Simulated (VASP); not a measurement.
## What goes wrong when the modes of CaF2 (Fluorite) are computed with a bad input

Aim: see how common mistakes in a phonon run show up, on CaF2 (Fluorite). The starting structure is a measured crystal structure from the Crystallography Open Database.

Main program and level: VASP 6.6.1; Kohn-Sham DFT with plane waves and PAW; LDA.

## Step 1: Starting point

The structure is cubic, space group Fm-3m (No. 225). The conventional cell has a = 5.462 Å, b = 5.462 Å, c = 5.462 Å, α = 90.00°, β = 90.00°, γ = 90.00°. Nearest to Ca lie 8 F at 2.37 Å. Nearest to F lie 4 Ca at 2.37 Å. Farther neighbours and most contacts between anions are not listed.

## Step 2: Reference modes

The cell comes from a relaxation at this level, not shown (37.99 Å³).

INCAR

```
SYSTEM = CaF2
PREC = Accurate
ENCUT = 520
EDIFF = 1E-08
NELM = 100
ISMEAR = 0
SIGMA = 0.03
LREAL = .FALSE.
ALGO = Normal
GGA = CA
NBANDS = 18
LORBIT = 11
LWAVE = .FALSE.
LCHARG = .FALSE.
KPAR = 4
IBRION = 8
LEPSILON = .TRUE.
ISIF = 2
```

POSCAR

```
CaF2
1.0
    0.0000000000      2.6682843244      2.6682843244
    2.6682843244      0.0000000000      2.6682843244
    2.6682843244      2.6682843244      0.0000000000
Ca F
1 2
Direct
    0.0000000000      0.0000000000      0.0000000000
    0.7500000000      0.7500000000      0.7500000000
    0.2500000000      0.2500000000      0.2500000000
```

KPOINTS

```
Automatic mesh
0
Gamma
10 10 10
0 0 0
```

Potentials, in the order of the species: Ca_sv and F (LDA family, release 64).

Run with:

```console
> mpirun -np 4 vasp_std
```

Output:

```text
[banner, memory and clock lines left out]
running    4 mpi-ranks, on    1 nodes
 distrk:  each k-point on    1 cores,    4 groups
 distr:  one band on    1 cores,    1 groups

 POSCAR found type information on POSCAR CaF
 POSCAR found :  2 types and       3 ions
 LDA part: xc-table for (Slater(with rela. corr.)+CA(PZ))
 , standard interpolation
 POSCAR, INCAR and KPOINTS ok, starting setup
 FFT: planning ... GRIDC
 FFT: planning ... GRID_SOFT
 FFT: planning ... GRID
 WAVECAR not read
 entering main loop
       N       E                     dE             d eps       ncg     rms          rms(c)
DAV:   1     0.212613067412E+03    0.21261E+03   -0.13759E+04  1692   0.137E+03
DAV:   2    -0.960101972974E+01   -0.22221E+03   -0.21618E+03  2084   0.361E+02
DAV:   3    -0.199263979434E+02   -0.10325E+02   -0.10298E+02  1794   0.838E+01
DAV:   4    -0.202845558297E+02   -0.35816E+00   -0.35776E+00  2862   0.127E+01
DAV:   5    -0.202874502457E+02   -0.28944E-02   -0.28943E-02  1862   0.115E+00    0.770E+00
DAV:   6    -0.190688414891E+02    0.12186E+01   -0.53098E+00  1730   0.164E+01    0.303E+00
DAV:   7    -0.190268556916E+02    0.41986E-01   -0.15552E-01  1976   0.373E+00    0.165E+00
DAV:   8    -0.190066369484E+02    0.20219E-01   -0.31033E-02  2098   0.195E+00    0.168E-01
DAV:   9    -0.190070629573E+02   -0.42601E-03   -0.42871E-03  2360   0.506E-01    0.112E-01
DAV:  10    -0.190072014825E+02   -0.13853E-03   -0.37289E-04  1910   0.167E-01    0.218E-02
DAV:  11    -0.190072073912E+02   -0.59087E-05   -0.23181E-05  1978   0.524E-02    0.943E-03
DAV:  12    -0.190072067004E+02    0.69071E-06   -0.78638E-06  2678   0.265E-02    0.323E-03
DAV:  13    -0.190072068163E+02   -0.11588E-06   -0.12731E-06  1886   0.110E-02    0.228E-03
DAV:  14    -0.190072067329E+02    0.83390E-07   -0.44415E-07  1882   0.486E-03    0.271E-04
DAV:  15    -0.190072067333E+02   -0.33015E-09   -0.47261E-09  1148   0.779E-04
   1 F= -.19007207E+02 E0= -.19007207E+02  d E =-.240562E-39
 Linear response reoptimize wavefunctions to high precision
DAV:   1    -0.190072067332E+02    0.90040E-10   -0.13730E-09  1386   0.373E-04
DAV:   2    -0.190072067333E+02   -0.76398E-10   -0.39951E-10   886   0.141E-04
 Linear response G [H, r] |phi>, progress :
  Direction:   1
       N       E                     dE             d eps       ncg     rms
RMM:   1    -0.812000739799E+02   -0.81200E+02    0.54742E+02  3135   0.151E+02
RMM:   2    -0.819846651468E+02   -0.78459E+00   -0.12481E+01  2807   0.294E+01
RMM:   3    -0.827285206819E+02   -0.74386E+00   -0.39507E+00  3612   0.853E+00
RMM:   4    -0.828865386395E+02   -0.15802E+00   -0.75123E-01  4047   0.313E+00
RMM:   5    -0.829172842216E+02   -0.30746E-01   -0.13075E-01  3995   0.116E+00
RMM:   6    -0.829216655209E+02   -0.43813E-02   -0.28532E-02  4064   0.502E-01
RMM:   7    -0.829227345174E+02   -0.10690E-02   -0.59128E-03  4047   0.221E-01
RMM:   8    -0.829229324530E+02   -0.19794E-03   -0.59300E-03  3921   0.101E-01
RMM:   9    -0.829229864418E+02   -0.53989E-04    0.12418E-02  3932   0.470E-02
RMM:  10    -0.829229680323E+02    0.18410E-04    0.66045E-03  3972   0.227E-02
RMM:  11    -0.829229899463E+02   -0.21914E-04    0.88691E-03  3968   0.108E-02
RMM:  12    -0.829229841519E+02    0.57943E-05    0.25565E-03  3896   0.536E-03
RMM:  13    -0.829229879176E+02   -0.37657E-05    0.30913E-03  3768   0.265E-03
RMM:  14    -0.829229866321E+02    0.12854E-05    0.82302E-04  3506   0.136E-03
RMM:  15    -0.829229872901E+02   -0.65802E-06    0.91079E-04  3214   0.696E-04
RMM:  16    -0.829229870279E+02    0.26227E-06    0.23419E-04  2863   0.366E-04
RMM:  17    -0.829229871912E+02   -0.16334E-06    0.25616E-04  2561   0.206E-04
RMM:  18    -0.829229870782E+02    0.11307E-06    0.66905E-05  2288   0.129E-04
RMM:  19    -0.829229870291E+02    0.49106E-07    0.68731E-05  2061   0.920E-05
RMM:  20    -0.829229870132E+02    0.15835E-07    0.10732E-05  1867   0.752E-05
RMM:  21    -0.829229870068E+02    0.63964E-08    0.13504E-05  1725   0.674E-05
RMM:  22    -0.829229869990E+02    0.77773E-08    0.28603E-06  1640   0.646E-05
RMM:  23    -0.829229870003E+02   -0.12884E-08   -0.25636E-06  1582   0.632E-05
RMM:  24    -0.829229869999E+02    0.46924E-09    0.20037E-06  1550   0.624E-05
 Linear response G [H, r] |phi>, progress :
  Direction:   2
       N       E                     dE             d eps       ncg     rms
RMM:   1    -0.809123270463E+02   -0.80912E+02    0.56803E+02  3144   0.150E+02
RMM:   2    -0.809570049891E+02   -0.44678E-01   -0.13136E+01  2802   0.295E+01
RMM:   3    -0.816355377648E+02   -0.67853E+00   -0.37419E+00  3603   0.835E+00
RMM:   4    -0.817941953411E+02   -0.15866E+00   -0.73162E-01  4022   0.313E+00
RMM:   5    -0.818249754065E+02   -0.30780E-01   -0.13410E-01  3984   0.122E+00
RMM:   6    -0.818295068631E+02   -0.45315E-02   -0.28778E-02  4041   0.534E-01
RMM:   7    -0.818305966604E+02   -0.10898E-02   -0.84853E-03  4040   0.241E-01
RMM:   8    -0.818308558814E+02   -0.25922E-03    0.54124E-03  3941   0.114E-01
RMM:   9    -0.818308872375E+02   -0.31356E-04   -0.63349E-04  3932   0.546E-02
RMM:  10    -0.818308667809E+02    0.20457E-04    0.33990E-03  3969   0.265E-02
RMM:  11    -0.818308933302E+02   -0.26549E-04    0.57737E-03  3963   0.130E-02
RMM:  12    -0.818308942002E+02   -0.87002E-06    0.21969E-03  3925   0.657E-03
[...]
RMM:  18    -0.151318275170E+00    0.15866E-06   -0.14026E-08  5989   0.754E-05    0.908E-06
 change of polarisation eV/A/(eV/A) component  2 :     0.000     0.285    -0.002
 dielectric tensor                  component  2 :     0.000     2.359    -0.009
 Linear response to external field, progress :
  Direction:   3
       N       E                     dE             d eps       ncg     rms          rms(c)
RMM:   1    -0.150733555930E+00   -0.15073E+00   -0.20566E-01  7836   0.361E+00
RMM:   2    -0.153250337031E+00   -0.25168E-02   -0.23087E-02  6796   0.787E-01    0.683E-01
RMM:   3    -0.145936753389E+00    0.73136E-02   -0.93819E-03  6640   0.706E-01    0.335E-01
RMM:   4    -0.148230119950E+00   -0.22934E-02   -0.46654E-03  7196   0.533E-01    0.101E-01
RMM:   5    -0.150844295995E+00   -0.26142E-02   -0.18079E-03  7661   0.239E-01    0.205E-02
RMM:   6    -0.151245360957E+00   -0.40106E-03   -0.41891E-04  8250   0.903E-02    0.114E-02
RMM:   7    -0.151331021325E+00   -0.85660E-04   -0.69229E-05  8095   0.383E-02    0.331E-03
RMM:   8    -0.151300055778E+00    0.30966E-04   -0.30188E-05  8429   0.177E-02    0.300E-03
RMM:   9    -0.151303728168E+00   -0.36724E-05   -0.96214E-06  8742   0.814E-03    0.315E-03
RMM:  10    -0.151301396559E+00    0.23316E-05   -0.56417E-06  8434   0.442E-03    0.567E-03
RMM:  11    -0.151314400550E+00   -0.13004E-04   -0.24324E-06  7563   0.385E-03    0.104E-03
RMM:  12    -0.151317935043E+00   -0.35345E-05   -0.18543E-06  8229   0.187E-03    0.895E-04
RMM:  13    -0.151318748850E+00   -0.81381E-06   -0.99481E-07  8440   0.704E-04    0.982E-04
RMM:  14    -0.151319037625E+00   -0.28878E-06   -0.46049E-07  7581   0.405E-04    0.633E-04
RMM:  15    -0.151319026271E+00    0.11354E-07   -0.20740E-07  7983   0.229E-04    0.414E-04
RMM:  16    -0.151318712633E+00    0.31364E-06   -0.73187E-08  7474   0.150E-04    0.225E-04
RMM:  17    -0.151318389296E+00    0.32334E-06   -0.31531E-08  6953   0.122E-04    0.741E-05
RMM:  18    -0.151318260157E+00    0.12914E-06   -0.14606E-08  6016   0.761E-05    0.980E-06
 change of polarisation eV/A/(eV/A) component  3 :    -0.001    -0.001     0.285
 dielectric tensor                  component  3 :    -0.003    -0.003     2.359
 Linear response DOF=           2
 Linear response progress:
  Degree of freedom:   1/  2
       N       E                     dE             d eps       ncg     rms          rms(c)
RMM:   1    -0.440759582724E+00   -0.44076E+00    0.23069E-01  4350   0.944E+00
RMM:   2    -0.403462500970E+00    0.37297E-01   -0.48176E-02  5724   0.197E+00    0.215E-01
RMM:   3    -0.404287041067E+00   -0.82454E-03   -0.19995E-02  7475   0.585E-01    0.156E-01
RMM:   4    -0.404608680930E+00   -0.32164E-03   -0.33478E-03  8127   0.246E-01    0.808E-02
RMM:   5    -0.404379328444E+00    0.22935E-03   -0.37459E-04  7710   0.112E-01    0.847E-03
RMM:   6    -0.404455225957E+00   -0.75898E-04   -0.17159E-04  8542   0.526E-02    0.108E-02
RMM:   7    -0.404445374488E+00    0.98515E-05   -0.31232E-05  8592   0.224E-02    0.764E-03
RMM:   8    -0.404416273418E+00    0.29101E-04   -0.12130E-05  8335   0.123E-02    0.284E-03
RMM:   9    -0.404404684782E+00    0.11589E-04   -0.71215E-06  8505   0.689E-03    0.905E-04
RMM:  10    -0.404403818421E+00    0.86636E-06   -0.94757E-06  8925   0.404E-03    0.901E-04
RMM:  11    -0.404400027874E+00    0.37905E-05   -0.69686E-06  8125   0.277E-03    0.199E-04
RMM:  12    -0.404399341624E+00    0.68625E-06   -0.58607E-06  8817   0.183E-03    0.564E-05
RMM:  13    -0.404399516642E+00   -0.17502E-06   -0.39976E-06  9152   0.122E-03    0.569E-05
RMM:  14    -0.404399420882E+00    0.95760E-07   -0.28777E-06  8850   0.907E-04    0.975E-05
[...]
RMM:  21    -0.404400707346E+00    0.24189E-07   -0.37770E-07  8170   0.177E-04    0.608E-06
RMM:  22    -0.404400739211E+00   -0.31866E-07   -0.29473E-07  7852   0.144E-04    0.572E-06
RMM:  23    -0.404400737260E+00    0.19508E-08   -0.22533E-07  7228   0.117E-04    0.893E-06
RMM:  24    -0.404400742693E+00   -0.54324E-08   -0.17659E-07  6623   0.962E-05    0.104E-05
RMM:  25    -0.404400744524E+00   -0.18314E-08   -0.14145E-07  5958   0.797E-05    0.121E-05
RMM:  26    -0.404400742173E+00    0.23510E-08   -0.10835E-07  5513   0.664E-05    0.138E-05
RMM:  27    -0.404400754471E+00   -0.12298E-07   -0.90522E-08  6851   0.560E-05    0.140E-05
RMM:  28    -0.404400759797E+00   -0.53255E-08   -0.69982E-08  5669   0.467E-05    0.146E-05
 first order change of Fermi-energy  -0.48823E-05
 force on displaced ion       1 direction 1 :  -5.720   0.000   0.000
 Born effective charge ion    1 direction 1 :   2.377   0.000   0.000
 Linear response progress:
  Degree of freedom:   2/  2
       N       E                     dE             d eps       ncg     rms          rms(c)
RMM:   1    -0.535366684418E+00   -0.53537E+00    0.48877E-01 12279   0.449E+00
RMM:   2    -0.522232479714E+00    0.13134E-01   -0.14497E-02 10288   0.921E-01    0.891E-02
RMM:   3    -0.523526929370E+00   -0.12944E-02   -0.14198E-03 12532   0.206E-01    0.459E-02
RMM:   4    -0.525170730918E+00   -0.16438E-02   -0.61423E-04 12283   0.131E-01    0.993E-03
RMM:   5    -0.525314491493E+00   -0.14376E-03   -0.19211E-04 14678   0.498E-02    0.380E-03
RMM:   6    -0.525291394191E+00    0.23097E-04   -0.27485E-05 15101   0.192E-02    0.150E-03
RMM:   7    -0.525279950681E+00    0.11444E-04   -0.48751E-06 15083   0.782E-03    0.478E-04
RMM:   8    -0.525281142307E+00   -0.11916E-05   -0.97311E-07 15362   0.338E-03    0.122E-04
RMM:   9    -0.525281793349E+00   -0.65104E-06    0.31679E-07 15710   0.148E-03    0.584E-05
RMM:  10    -0.525281609135E+00    0.18421E-06    0.35990E-07 15730   0.691E-04    0.504E-05
RMM:  11    -0.525281666804E+00   -0.57669E-07   -0.65600E-07 15704   0.332E-04    0.152E-05
RMM:  12    -0.525281549989E+00    0.11682E-06   -0.16095E-07 16038   0.162E-04    0.606E-06
RMM:  13    -0.525281541844E+00    0.81444E-08   -0.16193E-07 16132   0.778E-05    0.672E-06
RMM:  14    -0.525281587906E+00   -0.46062E-07   -0.28420E-08 15966   0.374E-05    0.344E-06
RMM:  15    -0.525281604989E+00   -0.17083E-07   -0.61575E-09 16017   0.192E-05    0.814E-07
RMM:  16    -0.525281597864E+00    0.71250E-08    0.60695E-09 15446   0.981E-06    0.173E-06
 first order change of Fermi-energy   0.56713E-04
 force on displaced ion       2 direction 1 :  -5.460   0.000   0.000
 Born effective charge ion    2 direction 1 :  -1.189   0.000   0.000
 Born effective charges drift removed
 Linear response finished
```

Wall time 4.5 min (4 MPI ranks of AMD EPYC 7R43, shared host); peak memory 1.9 GiB; 18 min of CPU time.

Lines that name or quote the potential files are left out of all logs, and their timing lines are given in words.

[end of part 1 of 3]

[Lines on the potential files, build, host, timing and source positions are cut from VASP's logs without a mark.]

[Logs are printed without paths, hosts, clocks, repeated set-up lines and the standing remarks that a program may print on its own settings, such as how far it seeks lower states.]

[Hosts, paths, dates, database ids (printed as entryN), source tags and the programs' standing remarks are cut or masked in the printed files.]
